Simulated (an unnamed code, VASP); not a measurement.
**Cross-check of Li3In (Fm-3m) between VASP and the unnamed code**

One calculation is typed for both programs; each brings its own data sets. How far apart do they land? The cell is taken from a series of runs on this material, whose earlier steps may have relaxed, scaled, displaced or heated it; both programs get it as it stands.

Main program and level: unnamed code; plane waves, with VASP 6.6.1 beside it; HSE06.

## (1) Set-up

It takes space group Fm-3m (No. 225, cubic). The conventional cell has a = 6.578 Å, b = 6.578 Å, c = 6.578 Å, α = 90.00°, β = 90.00°, γ = 90.00°. Nearest to Li lie 4 Li at 2.85 Å and 4 In at 2.85 Å. Nearest to Li lie 8 Li at 2.85 Å. Nearest to In lie 8 Li at 2.85 Å. Farther neighbours are not listed.

## (2) the unnamed code: single point, HSE06

The unnamed code runs on its PAW soft_1 files.

With cell and atoms fixed, the geometry can't cause a difference; cores, projectors, grids and the points listed under the comparison can.

input.yaml

```yaml
crystal:
  lattice:
    - [0.0, 3.2890752174, 3.2890752174]
    - [3.2890752174, 0.0, 3.2890752174]
    - [3.2890752174, 3.2890752174, 0.0]
  atoms:
    - { symbol: Li, position: [0.25, 0.25, 0.25] }
    - { symbol: Li, position: [0.75, 0.75, 0.75] }
    - { symbol: Li, position: [0.5, 0.5, 0.5] }
    - { symbol: In, position: [0.0, 0.0, 0.0] }
basis:
  ecutwfc: 420
  xc_grid: 2
hamiltonian:
  xc: hse06
  pseudopotentials: { kind: paw, paw: { folder: soft_1 } }
kpoints:
  mp_grid: { grid: [6, 6, 6] }
scf:
  occupations: { method: fermi_dirac, width: 0.05 }
  max_iter: 150
output:
  forces: true
  stress: true
checkpoint:
  write: "../hse06.run"
  compress: false
  write_wavefunctions: false
  write_every: 100000
```

On the command line:

```bash
> dft run input.yaml --threads 8 --pin off --max-ram 15073MiB --backend cpu --events-out ev --progress --plain --runs-dir out
```

Numbers of over 12 decimals in the logs are rounded to 6 here.

Log:

```text
Warning: output.stress: scf.convergence.dr2_threshold = 1e-7 eV (the SCF's general default) is looser than the 4e-10 eV advised for a printed stress (1e-10 eV for each atom of the cell: 4). What an SCF threshold leaves in a stress goes as its square root, and in the free energy as the threshold itself, and one threshold admits the most on a small cell: [figures from the program's tests cut] Set scf.convergence.dr2_threshold to 4e-10 eV or tighter. The threshold is an SCF's pass mark: one that does not reach it within its budget of iterations ends unconverged, or closes short of it on a stop that the run arms, and scf.convergence.dr2_threshold's page says what that costs each kind of run
Warning: output.stress: scf.exx.energy_threshold = 1e-6 eV is looser than the 4e-8 eV advised for a stress under a hybrid functional (1e-8 eV for each atom of the cell: 4). Every SCF of the exchange loop can meet its threshold on dr2 while the loop round them stops early: no threshold on dr2 bounds what that leaves in the stress. Set scf.exx.energy_threshold to 4e-8 eV or tighter. The threshold is the loop's pass mark: a loop that does not reach it within its budget of cycles ends unconverged, and scf.exx.energy_threshold's page has the law
Engine: dft, x86_64-unknown-linux-gnu
Pseudopotentials: kind: paw
Pseudopotential: Li, paw, valence charge 3, recommended cutoff 420 eV (normal), soft_1/Li.paw
Pseudopotential: In, paw, valence charge 13, recommended cutoff 420 eV (normal), soft_1/In.paw
Functional definition: HSE06
  parameter a = 0.25
  parameter omega = 0.11/bohr
  exchange = pbe_x - a*pbe_x_sr(omega) + a*exact_x_sr(omega)
  correlation = pbe_c
Crystal: 4 atoms, lattice volume = 71.163 Å³
Basis set: ecut = 420 eV, 1411 PW (Γ), exchange–correlation on 64×64×64 points (8 copies of the dense FFT grid, shifted against one another)
Bands: 15, of which v1, the nominal top of the filled ones, is band 11 counted from 1 (10 counted from 0)
Symmetry: 48 space group operations
Space group: Fm-3m (ITA 225), of the structure as read, at distance tolerance 4.1e-5 Å
k-points: 16 of 216
Non-local potential: Li, projectors of the file, l = 0: 3, l = 1: 2, l = 2: 1
Non-local potential: In, projectors of the file, l = 0: 2, l = 1: 2, l = 2: 2, l = 3: 1
PAW form: soft (Blöchl's): semilocal exchange-correlation on the pseudo side does not see the compensation charge
PAW frozen core: In, regenerated for the run's functional, and the local potential with it (the file was generated under x = pbe(κ = 0.804, μ = 0.219515), c = pbe(β = 0.066725))
PAW one-centre angular grid: Li, 110 points (default); XC on 160 Gauss nodes
PAW one-centre angular grid: In, 590 points (default); XC on 64 Gauss nodes
Initial density: superposition of atomic densities (chi_scale 0.1, normalization cell, long waves kept (reshape's long-wave potential 0.00 eV rms))
Initial wavefunctions: pseudopotential atomic-orbital guess
Functional: x = pbe(κ = 0.804, μ = 0.219515), c = pbe(β = 0.066725), warm-up for x = pbe(κ = 0.804, μ = 0.219515) + 0.25 (exact − pbe) at short range (hse, ω = 0.207870 Å⁻¹), c = pbe(β = 0.066725); HSE06 as pw.x's `hse` composes it (authors' and Libxc's form: `xc: wpbeh`)
SCF iter   1: F=—  HF=-6213.537312 eV  |F-HF|=—  |Δ(HF+E_count)|=         —  Δρ=2.99e-2  dr2=1.29e0  ethr=1.00e-1  ⟨swp⟩=6.8  Hψ=770  notcnv=0
preconditioner: auto → Kerker (q_TF=auto, 2.243 Å⁻¹)  [metal: Δε(μ)=0.047 eV  Ē_g=11.823 eV  σ=0.050 eV  W_gap=0.23  n_scr=14 (ndim 8)  ℏωp=17.6 eV  f_vac=0.000  D(μ)=2.58/eV (n_scr^D=14)]
SCF iter   2: F=—  HF=-6213.093949 eV  |F-HF|=—  |Δ(HF+E_count)|=   4.43e-1  Δρ=1.68e-2  dr2=3.79e-1  ethr=5.88e-3  ⟨swp⟩=3.8  Hψ=599  notcnv=0  defer=4
iter 3 solved again at ethr=1.43e-4 eV; its pass at ethr=1.72e-3 eV (dr2=3.15e-2 eV) is discarded
SCF iter   3: F=—  HF=-6212.981488 eV  |F-HF|=—  |Δ(HF+E_count)|=   1.12e-1  Δρ=4.49e-3  dr2=3.12e-2  ethr=1.43e-4  ⟨swp⟩=3.8  Hψ=1157  notcnv=0  defer=7
SCF iter   4: F=—  HF=-6212.969387 eV  |F-HF|=—  |Δ(HF+E_count)|=   1.21e-2  Δρ=6.22e-4  dr2=4.61e-4  ethr=1.42e-4  ⟨swp⟩=4.4  Hψ=673  notcnv=0  defer=5
SCF iter   5: F=—  HF=-6212.969367 eV  |F-HF|=—  |Δ(HF+E_count)|=   1.96e-5  Δρ=2.63e-4  dr2=4.28e-5  ethr=2.09e-6  ⟨swp⟩=4.1  Hψ=608  notcnv=0  defer=2
SCF iter   6: F=—  HF=-6212.969365 eV  |F-HF|=—  |Δ(HF+E_count)|=   1.63e-6  Δρ=6.83e-5  dr2=4.23e-6  ethr=1.94e-7  ⟨swp⟩=3.2  Hψ=485  notcnv=0  defer=2
SCF iter   7: F=—  HF=-6212.969364 eV  |F-HF|=—  |Δ(HF+E_count)|=   1.75e-6  Δρ=2.94e-5  dr2=6.60e-7  ethr=1.92e-8  ⟨swp⟩=3.5  Hψ=494  notcnv=0  defer=1
SCF iter   8: F=—  HF=-6212.969364 eV  |F-HF|=—  |Δ(HF+E_count)|=   6.51e-8  Δρ=8.54e-6  dr2=3.84e-8  ethr=3.00e-9  ⟨swp⟩=3.5  Hψ=564  notcnv=0
SCF iter   9: F=—  HF=-6212.969364 eV  |F-HF|=—  |Δ(HF+E_count)|=   1.52e-8  Δρ=1.25e-6  dr2=2.27e-9  ethr=1.75e-10  ⟨swp⟩=3.9  Hψ=604  notcnv=0
[...]
SCF 1 converged in 10 iterations: F = -6212.969364 eV  dr2 = 2.85e-11
  greatest PAW one-centre occupation: 1.000 electrons in one spin orbital (limit 2), on the Li atom at site 1 (counted from 0), in its partial waves of l = 0
Initial density: handed on by an earlier stage of this run
Initial wavefunctions: those handed on with the density
Functional: x = pbe(κ = 0.804, μ = 0.219515) + 0.25 (exact − pbe) at short range (hse, ω = 0.207870 Å⁻¹), c = pbe(β = 0.066725); HSE06 as pw.x's `hse` composes it (authors' and Libxc's form: `xc: wpbeh`)
Exchange kernel: α = 0.2500, screened, ω = 0.2079 Å⁻¹, Wigner–Seitz truncation, v(0) = 1046.9086 eV·Å³, q-mesh 6×6×6, nearest image of the exchange supercell L = 27.91 Å, pair-density grid 18×18×18, without the augmentation charges, whose exchange is taken in its separable form by FFT convolution over the k-point mesh (sized by the pseudopotential files, 27×27×27 at the most), smooth part of the exact exchange by density-matrix convolution
Frozen-core exchange: fock
[...]
SCF iter   1: F=—  HF=-6217.023977 eV  |F-HF|=—  |Δ(HF+E_count)|=         —  Δρ=3.41e-3  dr2=5.55e-3  ethr=2.71e-5  ⟨swp⟩=4.8  Hψ=1348  notcnv=0
preconditioner: auto → Kerker (q_TF=auto, 2.243 Å⁻¹)  [metal: Δε(μ)=0.044 eV  Ē_g=15.063 eV  σ=0.050 eV  W_gap=0.22  n_scr=14 (ndim 8)  ℏωp=17.6 eV  f_vac=0.000  D(μ)=2.90/eV (n_scr^D=26)]
SCF iter   2: F=—  HF=-6217.021595 eV  |F-HF|=—  |Δ(HF+E_count)|=   2.38e-3  Δρ=1.36e-3  dr2=1.02e-3  ethr=2.29e-5  ⟨swp⟩=3.0  Hψ=497  notcnv=0
SCF iter   3: F=—  HF=-6217.024126 eV  |F-HF|=—  |Δ(HF+E_count)|=   2.53e-3  Δρ=6.65e-4  dr2=2.28e-4  ethr=3.44e-6  ⟨swp⟩=4.0  Hψ=524  notcnv=0
SCF iter   4: F=—  HF=-6217.024062 eV  |F-HF|=—  |Δ(HF+E_count)|=   6.44e-5  Δρ=2.17e-4  dr2=5.55e-5  ethr=9.82e-7  ⟨swp⟩=2.9  Hψ=452  notcnv=0  defer=1
SCF iter   5: F=—  HF=-6217.024048 eV  |F-HF|=—  |Δ(HF+E_count)|=   1.35e-5  Δρ=5.46e-5  dr2=7.68e-6  ethr=1.99e-7  ⟨swp⟩=3.2  Hψ=470  notcnv=0
SCF iter   6: F=-6217.024077 eV  HF=-6217.024079 eV  |F-HF|=1.91e-6  |Δ(HF+E_count)|=   3.03e-5  Δρ=3.88e-5  dr2=2.79e-6  ethr=1.11e-8  ⟨swp⟩=4.4  Hψ=804  notcnv=0
SCF 2 stopped early in 6 iterations: F = -6217.024077 eV  dr2 = 2.79e-6
  greatest PAW one-centre occupation: 0.999 electrons in one spin orbital (limit 2), on the Li atom at site 1 (counted from 0), in its partial waves of l = 0
hybrid outer 1: dexx = +2.953e-3 eV, tail = 1.08e-5 eV
Exchange kernel: α = 0.2500, screened, ω = 0.2079 Å⁻¹, Wigner–Seitz truncation, v(0) = 1046.9086 eV·Å³, q-mesh 6×6×6, nearest image of the exchange supercell L = 27.91 Å, pair-density grid 18×18×18, without the augmentation charges, whose exchange is taken in its separable form by FFT convolution over the k-point mesh (sized by the pseudopotential files, 27×27×27 at the most), smooth part of the exact exchange by density-matrix convolution
Frozen-core exchange: fock
SCF iter   1: F=—  HF=-6217.023997 eV  |F-HF|=—  |Δ(HF+E_count)|=         —  Δρ=2.23e-5  dr2=3.25e-7  ethr=2.44e-7  ⟨swp⟩=5.0  Hψ=577  notcnv=0
preconditioner: auto → Kerker (q_TF=auto, 2.243 Å⁻¹)  [metal: Δε(μ)=0.044 eV  Ē_g=14.997 eV  σ=0.050 eV  W_gap=0.22  n_scr=14 (ndim 8)  ℏωp=17.6 eV  f_vac=0.000  D(μ)=2.89/eV (n_scr^D=26)]
SCF iter   2: F=—  HF=-6217.023997 eV  |F-HF|=—  |Δ(HF+E_count)|=   3.15e-7  Δρ=6.71e-6  dr2=6.04e-8  ethr=1.35e-9  ⟨swp⟩=4.9  Hψ=763  notcnv=0
SCF iter   3: F=—  HF=-6217.023997 eV  |F-HF|=—  |Δ(HF+E_count)|=   2.01e-7  Δρ=4.50e-6  dr2=3.06e-8  ethr=1.12e-10  ⟨swp⟩=4.9  Hψ=678  notcnv=0
SCF iter   4: F=-6217.023997 eV  HF=-6217.023997 eV  |F-HF|=5.08e-9  |Δ(HF+E_count)|=   6.29e-9  Δρ=2.49e-6  dr2=9.19e-9  ethr=1.12e-10  ⟨swp⟩=2.1  Hψ=420  notcnv=0
SCF 3 converged in 4 iterations: F = -6217.023997 eV  dr2 = 9.19e-9
  Residual-converged pass: ⟨swp⟩=2.9  Hψ=457  notcnv=0  max |occ|·‖R‖ = 2.3e-6 eV (tolerance 2.4e-6 eV)  dr2=8.35e-9  dr2_onsite=4.72e-10  max |Δocc| = 3.0e-10
hybrid outer 2: dexx = +2.349e-7 eV, tail = 2.09e-8 eV, Δε = 4.23e-3 eV (about 2.61e-4 eV left of the loop's levels)
hybrid SCF converged: 2 outer / 10 inner (+10 warm-up), last move |dexx| = 2.35e-7 eV, tail = 2.09e-8 eV
Stability not checked: this state was not tested for a lower state beside it, because the functional holds exact exchange (a hybrid, or Hartree-Fock), whose exchange loop this test does not read (fock_operator; see scf.lower_state_search)
Free energy (F): -6217.023997 eV
Frozen-core exchange: fock
Harris-Foulkes:  -6217.023997 eV  (|F-HF|=5.08e-9)
Internal energy: -6217.002992 eV  (E = F + TS)
E sigma→0 (E₀):  -6217.013494 eV
Entropy (-TS):   -0.021005 eV (-5.251 meV/atom)
Fermi energy:    4.780290 eV
--- Per-component energies (eV) ---
  E_band       = -372.278600
  E_kinetic    = 267.432269
  E_local      = -1653.129129  (includes V_loc(G=0)·N_el)
  E_nonlocal   = 265.868484
  E_hartree    = 623.334449
  E_xc         = -136.865369
  E_vxc        = -100.349361  (∫ρ·V_xc dr)
  E_exx        = -65.573966  (= α·E_x^exact, valence–valence)
  E_paw        = -4251.999134  (= ΣΔE_a)
  E_vpaw       = -267.621139  (= ΣTr[D̂ρ^β])
  E_aug_tail   = 0.000934  (compensation charges beyond the density's cutoff)
  E_ewald      = -1266.582753
  E_core_change = 0.511227  (= ΣΔE_core)
  E_smearing   = -0.021005  (= −TS)
  E_closure    = -0.000003  (closes the sum)
  Σ components = -6217.023997   (vs F -6217.023997, Δ=0.00e0)
--- Forces (eV/Å), atoms counted from 1 ---
  atom   1  Li    -0.00000000    -0.00000000     0.00000000
  atom   2  Li    -0.00000000     0.00000000     0.00000000
  atom   3  Li     0.00000000     0.00000000    -0.00000000
  atom   4  In     0.00000000    -0.00000000     0.00000000
  max |Σ_I F_I| component: 6.94e-18 eV/Å
--- Stress (GPa, compression-positive) ---
        0.825660      -0.000000      -0.000000
       -0.000000       0.825660      -0.000000
        0.000000      -0.000000       0.825660
  P = ⅓ Tr σ = 0.8257 GPa (8.257 kbar)
--- Band table (eV; the first three rows and the last of 16) ---
  k-point 0: bands = [... 7 lower, -11.3712, -2.8070, 7.3260, 7.3260, 7.3260, 8.7700]
  k-point 1: bands = [... 7 lower, -11.3715, -2.5594, 5.0717, 6.8078, 6.8078, 9.4455]
  k-point 2: bands = [... 7 lower, -11.3696, -1.8771, 2.6681, 6.3719, 6.3719, 8.3834]
  k-point 15: bands = [... 7 lower, -11.3654, -0.5984, 2.4977, 3.2800, 3.3144, 8.2407]
  guard bands above this table: 2 of the run's 15 bands. The solve was not asked for them (output.publish_guard_bands: true or output.eigenvalues: true publishes all)
```

The job ended after 10 s (8 threads of AMD EPYC 7B13 (Zen 3), shared host; peak memory 1.9 GiB).

The run ends at a pressure of 0.83 GPa.

[end of part 1 of 2]

[Lines on the potential files, build, host, timing and source positions are cut from VASP's logs without a mark.]

[Logs are printed without paths, hosts, clocks, repeated set-up lines and the standing remarks that a program may print on its own settings, such as how far it seeks lower states.]

[Hosts, paths, dates, database ids (printed as entryN), source tags and the programs' standing remarks are cut or masked in the printed files.]

[VASP runs that did not converge can be left out without a line of their own.]
